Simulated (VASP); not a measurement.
# ScS (Fm-3m) in VASP: notebook

The runs below take ScS through single point, with PBEsol.

All numbers are computed with VASP 6.6.1; they aren't measurements. Logs are shortened: lines on timing, memory, paths and dates and some standing lists are left out, and cuts for length are marked.

## Step 1: The crystal as given

Symmetry: Fm-3m, No. 225, cubic system. The conventional cell has a = 5.166 Å, b = 5.166 Å, c = 5.166 Å, α = 90.00°, β = 90.00°, γ = 90.00°. Around Sc (site symmetry m-3m) lie 6 S at 2.58 Å. S (site symmetry m-3m) has 6 Sc at 2.58 Å as nearest neighbours.

## Step 2: Single point, PBEsol

The input, INCAR:

```
ALGO     = Fast           # electronic algorithm
EDIFF    = 1E-7           # SCF threshold, eV
ENCUT    = 520            # plane-wave cutoff, eV
GGA      = PS             # functional
ISIF     = 2              # what is computed and relaxed
ISMEAR   = 0              # smearing method
LASPH    = T              # aspherical terms in the spheres
LCHARG   = F              # write CHGCAR
LREAL    = F              # projectors in reciprocal space
LWAVE    = F              # write WAVECAR
NBANDS   = 16             # bands
NELM     = 80             # most SCF steps
PREC     = Accurate       # precision mode
SIGMA    = 0.1            # smearing width, eV
```

The input, KPOINTS:

```
k-points
0
Gamma
  6 6 6
```

The input, POSCAR:

```
ScS
1.0
    0.0000000000      2.5830000000      2.5830000000
    2.5830000000      0.0000000000      2.5830000000
    2.5830000000      2.5830000000      0.0000000000
Sc S
1 1
Direct
    0.5000000000      0.5000000000      0.5000000000
    0.0000000000      0.0000000000      0.0000000000
```

Potentials or basis: VASP PAW PBE potentials, release 64 (Sc_sv, S).

Run with:

```console
> cat potpaw_PBE.64/Sc_sv/POTCAR potpaw_PBE.64/S/POTCAR > POTCAR
> mpirun -np 1 vasp_std > vasp.out
```

OUTCAR:

```text
EDIFF = 1E-7
   ENCUT = 520
   GGA = PS
   ISIF = 2
   ISMEAR = 0
   LASPH = T
   LREAL = F
   NELM = 80
   PREC = Accurate

 ion  position               nearest neighbor table
   1  0.500  0.500  0.500-   2 2.58   2 2.58   2 2.58   2 2.58   2 2.58   2 2.58
   2  0.000  0.000  0.000-   1 2.58   1 2.58   1 2.58   1 2.58   1 2.58   1 2.58

  LATTYP: Found a face centered cubic cell.
 ALAT       =     5.1660000000

  Lattice vectors:

 A1 = (   0.0000000000,   2.5830000000,   2.5830000000)
 A2 = (   2.5830000000,   0.0000000000,   2.5830000000)
 A3 = (   2.5830000000,   2.5830000000,   0.0000000000)

Analysis of symmetry for initial positions (statically):
=====================================================================
 Subroutine PRICEL returns:
 Original cell was already a primitive cell.

 Routine SETGRP: Setting up the symmetry group for a
 face centered cubic supercell.

 Subroutine GETGRP returns: Found 48 space group operations
 (whereof 48 operations were pure point group operations)
 out of a pool of 48 trial point group operations.

The static configuration has the point symmetry O_h .

Analysis of symmetry for dynamics (positions and initial velocities):
=====================================================================
 Subroutine PRICEL returns:
 Original cell was already a primitive cell.

 Routine SETGRP: Setting up the symmetry group for a
 face centered cubic supercell.

 Subroutine GETGRP returns: Found 48 space group operations
 (whereof 48 operations were pure point group operations)
 out of a pool of 48 trial point group operations.

The dynamic configuration has the point symmetry O_h .

 Subroutine INISYM returns: Found 48 space group operations
 (whereof 48 operations are pure point group operations),
 and found     1 'primitive' translations

----------------------------------------------------------------------------------------

                                     Primitive cell

  volume of cell :      34.4670

  direct lattice vectors                    reciprocal lattice vectors
     0.000000000  2.583000000  2.583000000    -0.193573364  0.193573364  0.193573364
     2.583000000  0.000000000  2.583000000     0.193573364 -0.193573364  0.193573364
     2.583000000  2.583000000  0.000000000     0.193573364  0.193573364 -0.193573364

  length of vectors
     3.652913632  3.652913632  3.652913632     0.335278902  0.335278902  0.335278902

  position of ions in fractional coordinates (direct lattice)
     0.500000000  0.500000000  0.500000000
     0.000000000  0.000000000  0.000000000

  ion indices of the primitive-cell ions
   primitive index   ion index
                 1           1
                 2           2

----------------------------------------------------------------------------------------

 KPOINTS: k-points

Automatic generation of k-mesh.
 Grid dimensions read from file:
 generate k-points for:    6    6    6

 Generating k-lattice:

  Cartesian coordinates                     Fractional coordinates (reciprocal lattice)
    -0.032262227  0.032262227  0.032262227     0.166666667  0.000000000  0.000000000
     0.032262227 -0.032262227  0.032262227     0.000000000  0.166666667  0.000000000
     0.032262227  0.032262227 -0.032262227     0.000000000  0.000000000  0.166666667

  Length of vectors
     0.055879817  0.055879817  0.055879817

  Shift w.r.t. Gamma in fractional coordinates (k-lattice)
     0.000000000  0.000000000  0.000000000

 Subroutine IBZKPT returns following result:
 ===========================================

 Found     16 irreducible k-points:

 Following reciprocal coordinates:
            Coordinates               Weight
  0.000000  0.000000  0.000000      1.000000
  0.166667  0.000000  0.000000      8.000000
  0.333333  0.000000  0.000000      8.000000
  0.500000  0.000000  0.000000      4.000000
  0.166667  0.166667  0.000000      6.000000
  0.333333  0.166667  0.000000     24.000000
[... 8 lines left out ...]
 -0.333333  0.333333  0.166667     24.000000
 -0.333333  0.500000  0.166667     12.000000
   k-points           NKPTS =     16   k-points in BZ     NKDIM =     16   number of bands    NBANDS=     16
   number of dos      NEDOS =    301   number of ions     NIONS =      2
   total plane-waves  NPLWV =  21952
   dimension x,y,z NGX =    28 NGY =   28 NGZ =   28
   dimension x,y,z NGXF=    56 NGYF=   56 NGZF=   56
   ions per type =               1   1
   NGX,Y,Z   is equivalent  to a cutoff of  12.74, 12.74, 12.74 a.u.
   NGXF,Y,Z  is equivalent  to a cutoff of  25.49, 25.49, 25.49 a.u.
 SYSTEM =  unknown system
   PREC   = accura    normal or accurate (medium, high low for compatibility)
   ISTART =      0    job   : 0-new  1-cont  2-samecut
   ICHARG =      2    charge: 1-file 2-atom 10-const
   ISPIN  =      1    spin polarized calculation?
   LNONCOLLINEAR =      F non collinear calculations
   LSORBIT =      F    spin-orbit coupling
   LASPH  =      T    aspherical Exc in radial PAW
   ENCUT  =  520.0 eV  38.22 Ry    6.18 a.u.   6.79  6.79  6.79*2*pi/ulx,y,z
   NELM   =     80;   NELMIN=  2; NELMDL= -5     # of ELM steps
   EDIFF  = 0.1E-06   stopping-criterion for ELM
   LREAL  =      F    real-space projection
   EDIFFG = 0.1E-05   stopping-criterion for IOM
   NSW    =      0    number of steps for IOM
   IBRION =     -1    ionic relax: 0-MD 1-quasi-New 2-CG
   NFREE  =      0    steps in history (QN), initial steepest desc. (CG)
   ISIF   =      2    stress and relaxation
   ISYM   =      2    0-nonsym 1-usesym 2-fastsym
   POTIM  = 0.5000    time-step for ionic-motion
   TEBEG  =    0.0;   TEEND  =   0.0 temperature during run
   PSTRESS=    0.0 pullay stress
   NELECT =      17.0000    total number of electrons
   NUPDOWN=      -1.0000    fix difference up-down
   EMIN   =  10.00;   EMAX   =-10.00  energy-range for DOS
   EFERMI =   0.00;   METHOD = LEGACY
   ISMEAR =     0;   SIGMA  =   0.10  broadening in eV -4-tet -1-fermi 0-gaus
   EFERMI_NEDOS =   21; number of points for ismear=-14 and -15
   IALGO  =     68    algorithm
   IMIX   =      4    mixing-type and parameters
     AMIX     =   0.40;   BMIX     =  1.00
     AMIX_MAG =   1.60;   BMIX_MAG =  1.00
  volume/ion in A,a.u.               =      17.23       116.30
  Fermi-wavevector in a.u.,A,eV,Ry     =   1.293471  2.444306 22.763465  1.673068
  Thomas-Fermi vector in A             =   2.425115
   LORBIT       =      0    0 simple, 1 ext, 2 COOP (PROOUT), +10 PAW based schemes
   GGA     = PS    functional components
   LHFCALC =     F    Hartree Fock is set to
   AEXX    =    0.0000 exact exchange contribution
   IVDW    =     0    specifies the selected vdW correction
   LEPSILON=     F    determine dielectric tensor
   LRPA    =     F    only Hartree local field effects (RPA)
 non-spin polarized calculation
 RMM-DIIS sequential band-by-band and
 Gauss-broadening in eV      SIGMA  =   0.10
  energy-cutoff  :      520.00
  volume of cell :       34.47
 maximum number of plane-waves:       941
   NGX = 13   NGY = 13   NGZ = 13

 number of electron      17.0000001 magnetization

 Free energy of the ion-electron system (eV)
  ---------------------------------------------------
  ext. energy  EPLUGINS =         0.00000000
  ---------------------------------------------------
  free energy    TOTEN  =       -14.98236001 eV

  energy without entropy =      -14.97747982  energy(sigma->0) =      -14.97991992

 E-fermi :   7.6966     XC(G=0): -11.0613

 val. band max:        7.4645680625   @ k =   0.5000   0.3333   0.1667
 cond. band min:       7.7187656351   @ k =   0.1667   0.0000   0.0000
 fundamental gap:      0.2541975726
 Fermi energy:         7.6965828632

 k-point     1 :       0.0000    0.0000    0.0000
  band No.  band energies     occupation
      1     -42.4027      2.00000
      2     -21.1055      2.00000
      3     -21.1055      2.00000
      4     -21.1055      2.00000
      5      -7.9061      2.00000
      6       4.7301      2.00000
[... 8 lines left out ...]
     15      16.2536      0.00000
     16      18.1168      0.00000

 k-point     2 :       0.1667    0.0000    0.0000
  band No.  band energies     occupation
      1     -42.3982      2.00000
      2     -21.1577      2.00000
      3     -21.1101      2.00000
      4     -21.1101      2.00000
      5      -7.5961      2.00000
      6       3.1545      2.00000
[... 8 lines left out ...]
     15      15.7570      0.00000
     16      17.4514      0.00000

 k-point     3 :       0.3333    0.0000    0.0000
  band No.  band energies     occupation
      1     -42.3891      2.00000
      2     -21.2596      2.00000
      3     -21.1193      2.00000
      4     -21.1193      2.00000
      5      -6.8763      2.00000
      6       1.0329      2.00000
[... 8 lines left out ...]
     15      15.2981      0.00000
     16      15.2982      0.00000

 k-point     4 :       0.5000    0.0000    0.0000
  band No.  band energies     occupation
      1     -42.3846      2.00000
      2     -21.3094      2.00000
      3     -21.1239      2.00000
      4     -21.1239      2.00000
      5      -6.4356      2.00000
      6       0.0958      2.00000
[... 8 lines left out ...]
     15      13.7291      0.00000
     16      13.7291      0.00000
[... 172 lines left out ...]
 k-point    14 :       0.5000    0.3333    0.1667
  band No.  band energies     occupation
      1     -42.3833      2.00000
      2     -21.2471      2.00000
      3     -21.1756      2.00000
      4     -21.1416      2.00000
      5      -6.6811      2.00000
      6       1.1244      2.00000
[... 8 lines left out ...]
     15      13.9697      0.00000
     16      15.1518      0.00000

 k-point    15 :      -0.3333    0.3333    0.1667
  band No.  band energies     occupation
      1     -42.3803      2.00000
      2     -21.2521      2.00000
      3     -21.1946      2.00000
      4     -21.1533      2.00000
      5      -6.5041      2.00000
      6       1.1420      2.00000
[... 8 lines left out ...]
     15      14.6304      0.00000
     16      15.6952      0.00000

 k-point    16 :      -0.3333    0.5000    0.1667
  band No.  band energies     occupation
      1     -42.3789      2.00000
      2     -21.2422      2.00000
      3     -21.1937      2.00000
      4     -21.1759      2.00000
      5      -6.5812      2.00000
      6       1.5278      2.00000
[... 8 lines left out ...]
     15      15.5967      0.00000
     16      15.6431      0.00000

------------------------ aborting loop because EDIFF is reached ----------------------------------------

  FORCE on cell =-STRESS in cart. coord.  units (eV):
  Direction    XX          YY          ZZ          XY          YZ          ZX
  --------------------------------------------------------------------------------------
  -------------------------------------------------------------------------------------
  Total       -0.1851609     -0.1851609     -0.1851609     -0.0000000     -0.0000000     -0.0000000
  in kB       -8.6070958     -8.6070958     -8.6070958     -0.0000000     -0.0000000     -0.0000000
  external PRESSURE =      -8.6070958 kB  Pullay stress =       0.0000000 kB

 VOLUME and BASIS-vectors are now :
 -----------------------------------------------------------------------------
  energy-cutoff  :      520.00
  volume of cell :       34.47
      direct lattice vectors                 reciprocal lattice vectors
     0.000000000  2.583000000  2.583000000    -0.193573364  0.193573364  0.193573364
     2.583000000  0.000000000  2.583000000     0.193573364 -0.193573364  0.193573364
     2.583000000  2.583000000  0.000000000     0.193573364  0.193573364 -0.193573364

 POSITION                                       TOTAL-FORCE (eV/Angst)
 -----------------------------------------------------------------------------------
      2.58300      2.58300      2.58300         0.000000      0.000000      0.000000
      0.00000      0.00000      0.00000        -0.000000      0.000000     -0.000000
 -----------------------------------------------------------------------------------
    total drift:                                0.000000      0.000000      0.000000

  FREE ENERGIE OF THE ION-ELECTRON SYSTEM (eV)
  ---------------------------------------------------
  free  energy   TOTEN  =       -14.9823600137 eV

  energy  without entropy=      -14.9774798245  energy(sigma->0) =      -14.97991992
```

Run time: 19 s. Hardware: 1 thread of Intel Xeon Platinum 8375C at 2.90GHz (Ice Lake), shared host; peak memory 0.15 GiB.

Results:

```
Free energy            : -14.9824 eV
Pressure               : -0.9 GPa
Band gap on the k mesh : none (metal or under the smearing width)
```

Levels at points of the mesh, in eV from the Fermi level:
```tsv
k point	band 6	band 7	band 8	band 9	band 10	band 11
(0.00, 0.00, 0.00)	-2.97	-2.97	-2.97	-0.38	-0.38	-0.38
(0.50, 0.00, 0.00)	-7.60	-5.04	-5.04	1.74	1.74	2.01
(0.50, 0.50, 0.00)	-6.43	-4.23	-4.23	-2.30	1.03	2.30
```

Caveat: the PAW data sets were made with another functional, which shifts forces and pressure a little.

## Step 3: Single point, PBEsol

INCAR is that of step 2.

The input, KPOINTS:

```
k-points
0
Gamma
  8 8 8
```

POSCAR is that of step 2.

Potentials or basis: VASP PAW PBE potentials, release 64 (Sc_sv, S).

Run with:

```console
> cat potpaw_PBE.64/Sc_sv/POTCAR potpaw_PBE.64/S/POTCAR > POTCAR
> mpirun -np 1 vasp_std > vasp.out
```

It took 42 s on 1 thread of Intel Xeon Platinum 8375C at 2.90GHz (Ice Lake), shared host; peak memory 0.16 GiB.

Results (log left out):

```
Free energy            : -14.9580 eV
Pressure               : -0.7 GPa
Band gap on the k mesh : none (metal or under the smearing width)
```

Levels at points of the mesh, in eV from the Fermi level:
```tsv
k point	band 7	band 8	band 9	band 10	band 11	band 12
(0.00, 0.00, 0.00)	-2.93	-2.93	-0.33	-0.33	-0.33	0.19
(0.50, 0.00, 0.00)	-5.01	-5.01	1.80	1.80	2.06	2.32
(0.50, 0.50, 0.00)	-4.20	-4.20	-2.26	1.08	2.35	2.35
```

Caveat: the PAW data sets were made with another functional, which shifts forces and pressure a little.

## Step 4: Single point, PBEsol

INCAR is that of step 3.

The input, KPOINTS:

```
k-points
0
Gamma
  12 12 12
```

POSCAR is that of step 3.

Run with:

```console
> cat potpaw_PBE.64/Sc_sv/POTCAR potpaw_PBE.64/S/POTCAR > POTCAR
> mpirun -np 1 vasp_std > vasp.out
```

Run time: 81 s. Hardware: 1 thread of Intel Xeon Platinum 8375C at 2.90GHz (Ice Lake), shared host; peak memory 0.17 GiB.

The run converged. Its results:

```yaml
Free_energy: -14.9717 eV
Pressure: -0.9 GPa
Band_gap_on_the_k_mesh: none (metal or under the smearing width)
```

Levels at points of the mesh, in eV from the Fermi level:
```
           k point  band 6  band 7  band 8  band 9  band 10  band 11  band 12  band 13
(0.00, 0.00, 0.00)   -2.94   -2.94   -2.94   -0.35    -0.35    -0.35     0.17     0.17
(0.50, 0.00, 0.00)   -7.58   -5.02   -5.02    1.78     1.78     2.04     2.31     4.68
(0.50, 0.50, 0.00)   -6.41   -4.21   -4.21   -2.27     1.06     2.33     2.33     2.74
```

Caveat: the PAW data sets were made with another functional, which shifts forces and pressure a little.

## Step 5: Overview

| k mesh | gap on the mesh (eV) | pressure (GPa) |
| --- | --- | --- |
| 6 × 6 × 6 | none | -0.9 |
| 8 × 8 × 8 | none | -0.7 |
| 12 × 12 × 12 | none | -0.9 |

Alike in all rows: task single point; level PBEsol; potentials or basis VASP PAW PBE potentials, release 64 (Sc_sv, S); no spin polarisation; cell as given; cutoff (eV) 520; smearing gaussian 0.1 eV.

Every run on the cell as given and a fine mesh finds a metal.

Caveats: the PAW data sets were made with another functional, which shifts forces and pressure a little.

Absolute energies hang on the potentials; compare differences alone.
